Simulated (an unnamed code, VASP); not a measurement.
## Li2O: VASP beside the unnamed code

One calculation is typed for both programs; each brings its own data sets. How far apart do they land? The structure shown is the end of the unnamed-code relaxation below.

Method: plane waves, with VASP 6.6.1 beside it; HSE06, in the unnamed code.

## 1. Set-up

It takes space group Fm-3m (No. 225, cubic). The conventional cell has a = 4.566 Å, b = 4.566 Å, c = 4.566 Å, α = 90.00°, β = 90.00°, γ = 90.00°. Nearest to Li lie 4 O at 1.98 Å. Nearest to O lie 8 Li at 1.98 Å. Farther neighbours and most contacts between anions are not listed.

## 2. The unnamed code: relaxation, HSE06

The unnamed code runs on its PAW soft_1 files.

This run makes the geometry at which the two programs are then compared.

input.yaml reads:

```yaml
crystal:
  lattice:
    - [0.0, 2.3121566226, 2.3121566226]
    - [2.3121566226, 0.0, 2.3121566226]
    - [2.3121566226, 2.3121566226, 0.0]
  atoms:
    - { symbol: Li, position: [0.25, 0.25, 0.25] }
    - { symbol: Li, position: [0.75, 0.75, 0.75] }
    - { symbol: O, position: [0.0, 0.0, 0.0] }
kpoints:
  mp_grid: { grid: [6, 6, 6] }
hamiltonian:
  xc: hse06
  pseudopotentials: { kind: paw, paw: { folder: soft_1 } }
scf:
  occupations: { method: fixed }
output:
  forces: true
  stress: true
  eigenvalues: true
relax:
  adjacent_minimum: "off"
  f_tol: 0.001
  max_steps: 60
  cell: { stress_tol: 0.01 }
```

Started as:

```console
$ dft run input.yaml --threads 4 --pin off --max-ram 8192MiB --backend cpu --events-out ev --progress --plain --runs-dir out
```

Numbers of over 12 decimals in the logs are rounded to 6 here.

The program printed:

```text
Engine: dft, x86_64-unknown-linux-gnu
Pseudopotentials: kind: paw
Pseudopotential: Li, paw, valence charge 3, recommended cutoff 420 eV (normal), soft_1/Li.paw
Pseudopotential: O, paw, valence charge 6, recommended cutoff 420 eV (normal), soft_1/O.paw
Functional definition: HSE06
  parameter a = 0.25
  parameter omega = 0.11/bohr
  exchange = pbe_x - a*pbe_x_sr(omega) + a*exact_x_sr(omega)
  correlation = pbe_c
davidson cushion auto → on  (no smearing: the cushion is to keep the highest requested band from converging to the state above it; pin scf.eigensolver.cushion to override)
Crystal: 3 atoms, lattice volume = 24.722 Å³
Basis set: ecut = 420 eV, 531 PW (Γ), exchange–correlation on 48×48×48 points (8 copies of the dense FFT grid, shifted against one another)
Bands: 10, of which v1, the nominal top of the filled ones, is band 6 counted from 1 (5 counted from 0)
Symmetry: 48 space group operations
Space group: Fm-3m (ITA 225), of the structure as read, at distance tolerance 2.9e-5 Å
k-points: 16 of 216
Non-local potential: Li, projectors of the file, l = 0: 3, l = 1: 2, l = 2: 1
Non-local potential: O, projectors of the file, l = 0: 2, l = 1: 2, l = 2: 1
PAW form: soft (Blöchl's): semilocal exchange-correlation on the pseudo side does not see the compensation charge
PAW frozen core: O, regenerated for the run's functional, and the local potential with it (the file was generated under x = pbe(κ = 0.804, μ = 0.219515), c = pbe(β = 0.066725))
PAW one-centre angular grid: Li, 110 points (default); XC on 160 Gauss nodes
PAW one-centre angular grid: O, 110 points (default); XC on 96 Gauss nodes
Initial density: superposition of atomic densities (chi_scale 0.1, normalization cell, long waves kept (reshape's long-wave potential 0.00 eV rms))
Initial wavefunctions: pseudopotential atomic-orbital guess
Functional: x = pbe(κ = 0.804, μ = 0.219515), c = pbe(β = 0.066725), warm-up for x = pbe(κ = 0.804, μ = 0.219515) + 0.25 (exact − pbe) at short range (hse, ω = 0.207870 Å⁻¹), c = pbe(β = 0.066725); HSE06 as pw.x's `hse` composes it (authors' and Libxc's form: `xc: wpbeh`)
SCF iter   1: F=—  HF=-979.865300 eV  |F-HF|=—  |Δ(HF+E_count)|=         —  Δρ=4.85e-2  dr2=3.93e-1  ethr=1.00e-1  ⟨swp⟩=5.2  Hψ=599  notcnv=0
preconditioner: auto → none  [insulator: Δε(μ)=4.911 eV  Ē_g=15.737 eV  n_scr=8 (ndim 8)  ℏωp=21.1 eV  f_vac=0.000]
SCF iter   2: F=—  HF=-979.828861 eV  |F-HF|=—  |Δ(HF+E_count)|=   3.64e-2  Δρ=2.48e-2  dr2=9.55e-2  ethr=3.28e-3  ⟨swp⟩=2.6  Hψ=395  notcnv=0  defer=2
iter 3 solved again at ethr=3.67e-5 eV; its pass at ethr=7.96e-4 eV (dr2=4.41e-3 eV) is discarded
SCF iter   3: F=—  HF=-979.869740 eV  |F-HF|=—  |Δ(HF+E_count)|=   4.09e-2  Δρ=4.37e-3  dr2=4.00e-3  ethr=3.67e-5  ⟨swp⟩=2.1  Hψ=836  notcnv=0
eigensolver tolerance schedule: the retry pair's looser diagonalisation over-reported the residual by 0.10 of it (diagonalisation noise at 0.11 of the residual, at the tolerance the schedule requests for it); recorded, not acted on — ethr = c·dr2/N_el stays at c = 1.0e-1
SCF iter   4: F=-979.868957 eV  HF=-979.868926 eV  |F-HF|=3.08e-5  |Δ(HF+E_count)|=   8.14e-4  Δρ=1.18e-3  dr2=1.77e-4  ethr=3.33e-5  ⟨swp⟩=2.7  Hψ=405  notcnv=0
SCF 1 stopped early in 4 iterations: F = -979.868957 eV  dr2 = 1.77e-4
  greatest PAW one-centre occupation: 1.000 electrons in one spin orbital (limit 2), on the Li atom at site 1 (counted from 0), in its partial waves of l = 0
Initial density: handed on by an earlier stage of this run
Initial wavefunctions: those handed on with the density
Functional: x = pbe(κ = 0.804, μ = 0.219515) + 0.25 (exact − pbe) at short range (hse, ω = 0.207870 Å⁻¹), c = pbe(β = 0.066725); HSE06 as pw.x's `hse` composes it (authors' and Libxc's form: `xc: wpbeh`)
Exchange kernel: α = 0.2500, screened, ω = 0.2079 Å⁻¹, Wigner–Seitz truncation, v(0) = 1043.4028 eV·Å³, q-mesh 6×6×6, nearest image of the exchange supercell L = 19.62 Å, pair-density grid 15×15×15, without the augmentation charges, whose exchange is taken in its separable form by FFT convolution over the k-point mesh (sized by the pseudopotential files, 18×18×18 at the most), smooth part of the exact exchange by density-matrix convolution
Frozen-core exchange: fock
SCF iter   1: F=—  HF=-979.821144 eV  |F-HF|=—  |Δ(HF+E_count)|=         —  Δρ=6.38e-3  dr2=9.82e-3  ethr=1.48e-5  ⟨swp⟩=4.8  Hψ=713  notcnv=0
preconditioner: auto → none  [insulator: Δε(μ)=6.585 eV  Ē_g=18.265 eV  n_scr=8 (ndim 8)  ℏωp=21.1 eV  f_vac=0.000]
SCF iter   2: F=—  HF=-979.819014 eV  |F-HF|=—  |Δ(HF+E_count)|=   2.13e-3  Δρ=3.36e-3  dr2=1.45e-3  ethr=1.48e-5  ⟨swp⟩=3.0  Hψ=442  notcnv=0
SCF iter   3: F=—  HF=-979.821777 eV  |F-HF|=—  |Δ(HF+E_count)|=   2.76e-3  Δρ=9.16e-4  dr2=1.94e-4  ethr=8.73e-6  ⟨swp⟩=2.6  Hψ=401  notcnv=0
[...]
Exchange kernel: α = 0.2500, screened, ω = 0.2079 Å⁻¹, Wigner–Seitz truncation, v(0) = 1042.9233 eV·Å³, q-mesh 6×6×6, nearest image of the exchange supercell L = 19.37 Å, pair-density grid 15×15×15, without the augmentation charges, whose exchange is taken in its separable form by FFT convolution over the k-point mesh (sized by the pseudopotential files, 18×18×18 at the most), smooth part of the exact exchange by density-matrix convolution
Frozen-core exchange: fock
[...]
Frozen-core exchange: fock
iter 1 solved again at ethr=2.60e-11 eV; its pass at ethr=1.00e-1 eV (dr2=3.12e-9 eV) is discarded
SCF iter   1: F=—  HF=-979.830971 eV  |F-HF|=—  |Δ(HF+E_count)|=         —  Δρ=6.90e-6  dr2=3.54e-9  ethr=2.60e-11  ⟨swp⟩=8.9  Hψ=1221  notcnv=0
preconditioner: auto → none  [insulator: Δε(μ)=6.869 eV  Ē_g=18.966 eV  n_scr=8 (ndim 8)  ℏωp=21.5 eV  f_vac=0.000]
SCF iter   2: F=—  HF=-979.830971 eV  |F-HF|=—  |Δ(HF+E_count)|=   1.34e-9  Δρ=2.89e-6  dr2=1.27e-9  ethr=2.60e-11  ⟨swp⟩=3.0  Hψ=495  notcnv=0
iter 3 solved again at ethr=1.00e-12 eV; its pass at ethr=7.89e-12 eV (dr2=7.60e-11 eV) is discarded
SCF iter   3: F=—  HF=-979.830971 eV  |F-HF|=—  |Δ(HF+E_count)|=  2.13e-10  Δρ=1.64e-6  dr2=6.90e-10  ethr=1.00e-12  ⟨swp⟩=2.0  Hψ=781  notcnv=0
SCF iter   4: F=—  HF=-979.830971 eV  |F-HF|=—  |Δ(HF+E_count)|=   1.10e-8  Δρ=2.45e-6  dr2=1.07e-9  ethr=1.00e-12  ⟨swp⟩=9.5  Hψ=875  notcnv=0
SCF iter   5: F=—  HF=-979.830971 eV  |F-HF|=—  |Δ(HF+E_count)|=  3.06e-10  Δρ=2.52e-7  dr2=1.34e-11  ethr=1.00e-12  ⟨swp⟩=3.6  Hψ=523  notcnv=0
SCF iter   6: F=-979.830971 eV  HF=-979.830971 eV  |F-HF|=6.25e-12  |Δ(HF+E_count)|=  2.27e-12  Δρ=2.13e-8  dr2=2.93e-12  ethr=1.00e-12  ⟨swp⟩=2.0  Hψ=384  notcnv=0
SCF 21 stopped early in 6 iterations: F = -979.830971 eV  dr2 = 2.93e-12
hybrid outer 1: dexx = +1.069e-8 eV, tail = 3.23e-11 eV
Exchange kernel: α = 0.2500, screened, ω = 0.2079 Å⁻¹, Wigner–Seitz truncation, v(0) = 1042.9233 eV·Å³, q-mesh 6×6×6, nearest image of the exchange supercell L = 19.37 Å, pair-density grid 15×15×15, without the augmentation charges, whose exchange is taken in its separable form by FFT convolution over the k-point mesh (sized by the pseudopotential files, 18×18×18 at the most), smooth part of the exact exchange by density-matrix convolution
Frozen-core exchange: fock
SCF iter   1: F=—  HF=-979.830971 eV  |F-HF|=—  |Δ(HF+E_count)|=         —  Δρ=3.19e-7  dr2=1.59e-11  ethr=1.34e-12  ⟨swp⟩=8.0  Hψ=693  notcnv=0
SCF iter   2: F=-979.830971 eV  HF=-979.830971 eV  |F-HF|=0.00e0  |Δ(HF+E_count)|=  4.32e-12  Δρ=2.64e-8  dr2=5.32e-14  ethr=1.00e-12  ⟨swp⟩=2.0  Hψ=384  notcnv=0
SCF 22 converged in 2 iterations: F = -979.830971 eV  dr2 = 5.32e-14
  Residual-converged pass: ⟨swp⟩=3.9  Hψ=419  notcnv=0  max |occ|·‖R‖ = 1.0e-8 eV (tolerance 1.0e-8 eV)  dr2=4.84e-14  dr2_onsite=9.03e-16  max |Δocc| = 0.0e0
hybrid outer 2: dexx = +3.695e-13 eV, tail = 1.23e-13 eV, Δε = 2.38e-6 eV (about 1.70e-7 eV left of the loop's levels)
relax step   7: F+E_penalty+E_count = -979.83097075 eV  Δ(F+E_penalty+E_count) = +3.431e-5 eV  max|allowed force component| = 6.476e-17 eV/Å  Δτ_max = 0.0000 Å  P = -0.002 GPa  Ω = 23.800 Å³  stress off target by 1.97e-3 GPa  SCF on the basis re-selected at this cell (its energy is not comparable with the rows above)  (8 SCF iters)
basis re-selected at this cell: Δ(F+E_penalty+E_count) = +3.431e-5 eV, ΔP = -0.002 GPa vs the last step (what re-selecting the basis moved, of the pressure what is left beyond the Pulay correction that the steps carried, after the strain that the cell walked since its last selection, with what the two solves' SCF thresholds leave and, on support functions, any second-order correction that the steps lacked; it is no m [...]
hybrid SCF converged: 2 outer / 8 inner (+0 warm-up), last move |dexx| = 3.69e-13 eV, tail = 1.23e-13 eV
Stability not checked: this state was not tested for a lower state beside it, because the functional holds exact exchange (a hybrid, or Hartree-Fock), whose exchange loop this test does not read (fock_operator; see scf.lower_state_search)
Free energy (F): -979.830971 eV
Frozen-core exchange: fock
Harris-Foulkes:  -979.830971 eV  (|F-HF|=0.00e0)
Internal energy: -979.830971 eV  (E = F + TS)
E sigma→0 (E₀):  -979.830971 eV
Fermi energy:    1.899185 eV
--- Per-component energies (eV) ---
  E_band       = -199.513952
  E_kinetic    = 206.953346
  E_local      = -574.065493  (includes V_loc(G=0)·N_el)
  E_nonlocal   = 12.633231
  E_hartree    = 190.244572
  E_xc         = -74.297940
  E_vxc        = -94.225312  (∫ρ·V_xc dr)
  E_exx        = -42.759280  (= α·E_x^exact, valence–valence)
  E_paw        = -186.153629  (= ΣΔE_a)
  E_vpaw       = -45.781690  (= ΣTr[D̂ρ^β])
  E_aug_tail   = 0.001381  (compensation charges beyond the density's cutoff)
  E_ewald      = -512.360499
  E_core_change = -0.026660  (= ΣΔE_core)
  E_smearing   = -0.000000  (= −TS)
  E_closure    = -0.000000  (closes the sum)
  Σ components = -979.830971   (vs F -979.830971, Δ=0.00e0)
--- Forces (eV/Å), atoms counted from 1 ---
  atom   1  Li    -0.00000000    -0.00000000    -0.00000000
  atom   2  Li     0.00000000     0.00000000    -0.00000000
  atom   3  O      0.00000000    -0.00000000    -0.00000000
  max |Σ_I F_I| component: 3.47e-17 eV/Å
--- Stress (GPa, compression-positive) ---
       -0.001970      -0.000000      -0.000000
       -0.000000      -0.001970       0.000000
       -0.000000      -0.000000      -0.001970
  P = ⅓ Tr σ = -0.0020 GPa (-0.020 kbar)
--- Band table (eV; the first three rows and the last of 16) ---
  k-point 0: bands = ["-43.5007", "-43.1317", "-15.0707", "1.8992", "1.8992", "1.8992", "9.0952", "15.9679", "15.9679", "15.9679"]
  k-point 1: bands = ["-43.4718", "-43.1524", "-15.0129", "0.9991", "1.7638", "1.7638", "9.8299", "16.0339", "16.3314", "16.3314"]
  k-point 2: bands = ["-43.3959", "-43.2117", "-14.8877", "-0.4878", "1.5149", "1.5149", "11.5010", "15.4204", "16.3360", "16.3360"]
  k-point 15: bands = ["-43.3235", "-43.2629", "-14.7582", "0.0372", "0.1785", "0.3081", "10.1090", "15.5429", "18.2850", "18.9709"]
--- Relaxed structure (5 steps of the walk, 5 accepted, 2 SCFs on fresh bases) ---
  F+E_penalty+E_count = -979.83097075 eV   max|allowed force component| = 6.476e-17 eV/Å   (the final SCF, on the basis selected at the relaxed cell)
  cell:  # Å, volume = 23.8000 Å³
    - [0, 2.283050, 2.283050]
    - [2.283050, 0, 2.283050]
    - [2.283050, 2.283050, 0]
  atoms:
    - { symbol: Li, position: [0.25, 0.25, 0.25] }
    - { symbol: Li, position: [0.75, 0.75, 0.75] }
    - { symbol: O, position: [0, 0, 0] }
```

Run time: 78 s. Hardware: 4 threads of Intel Xeon at 2.50GHz (Skylake/Cascade Lake), shared host; peak memory 0.71 GiB.

Reading the cycles: dr2 is the Hartree energy of the density residual (eV), the measure of convergence; HF is the Harris–Foulkes estimate of the energy, which meets the free energy F at convergence.

(Part 1 of 2 ends here.)

[Lines on the potential files, build, host, timing and source positions are cut from VASP's logs without a mark.]

[Logs are printed without paths, hosts, clocks, repeated set-up lines and the standing remarks that a program may print on its own settings, such as how far it seeks lower states.]

[Hosts, paths, dates, database ids (printed as entryN), source tags and the programs' standing remarks are cut or masked in the printed files.]

[VASP runs that did not converge can be left out without a line of their own.]
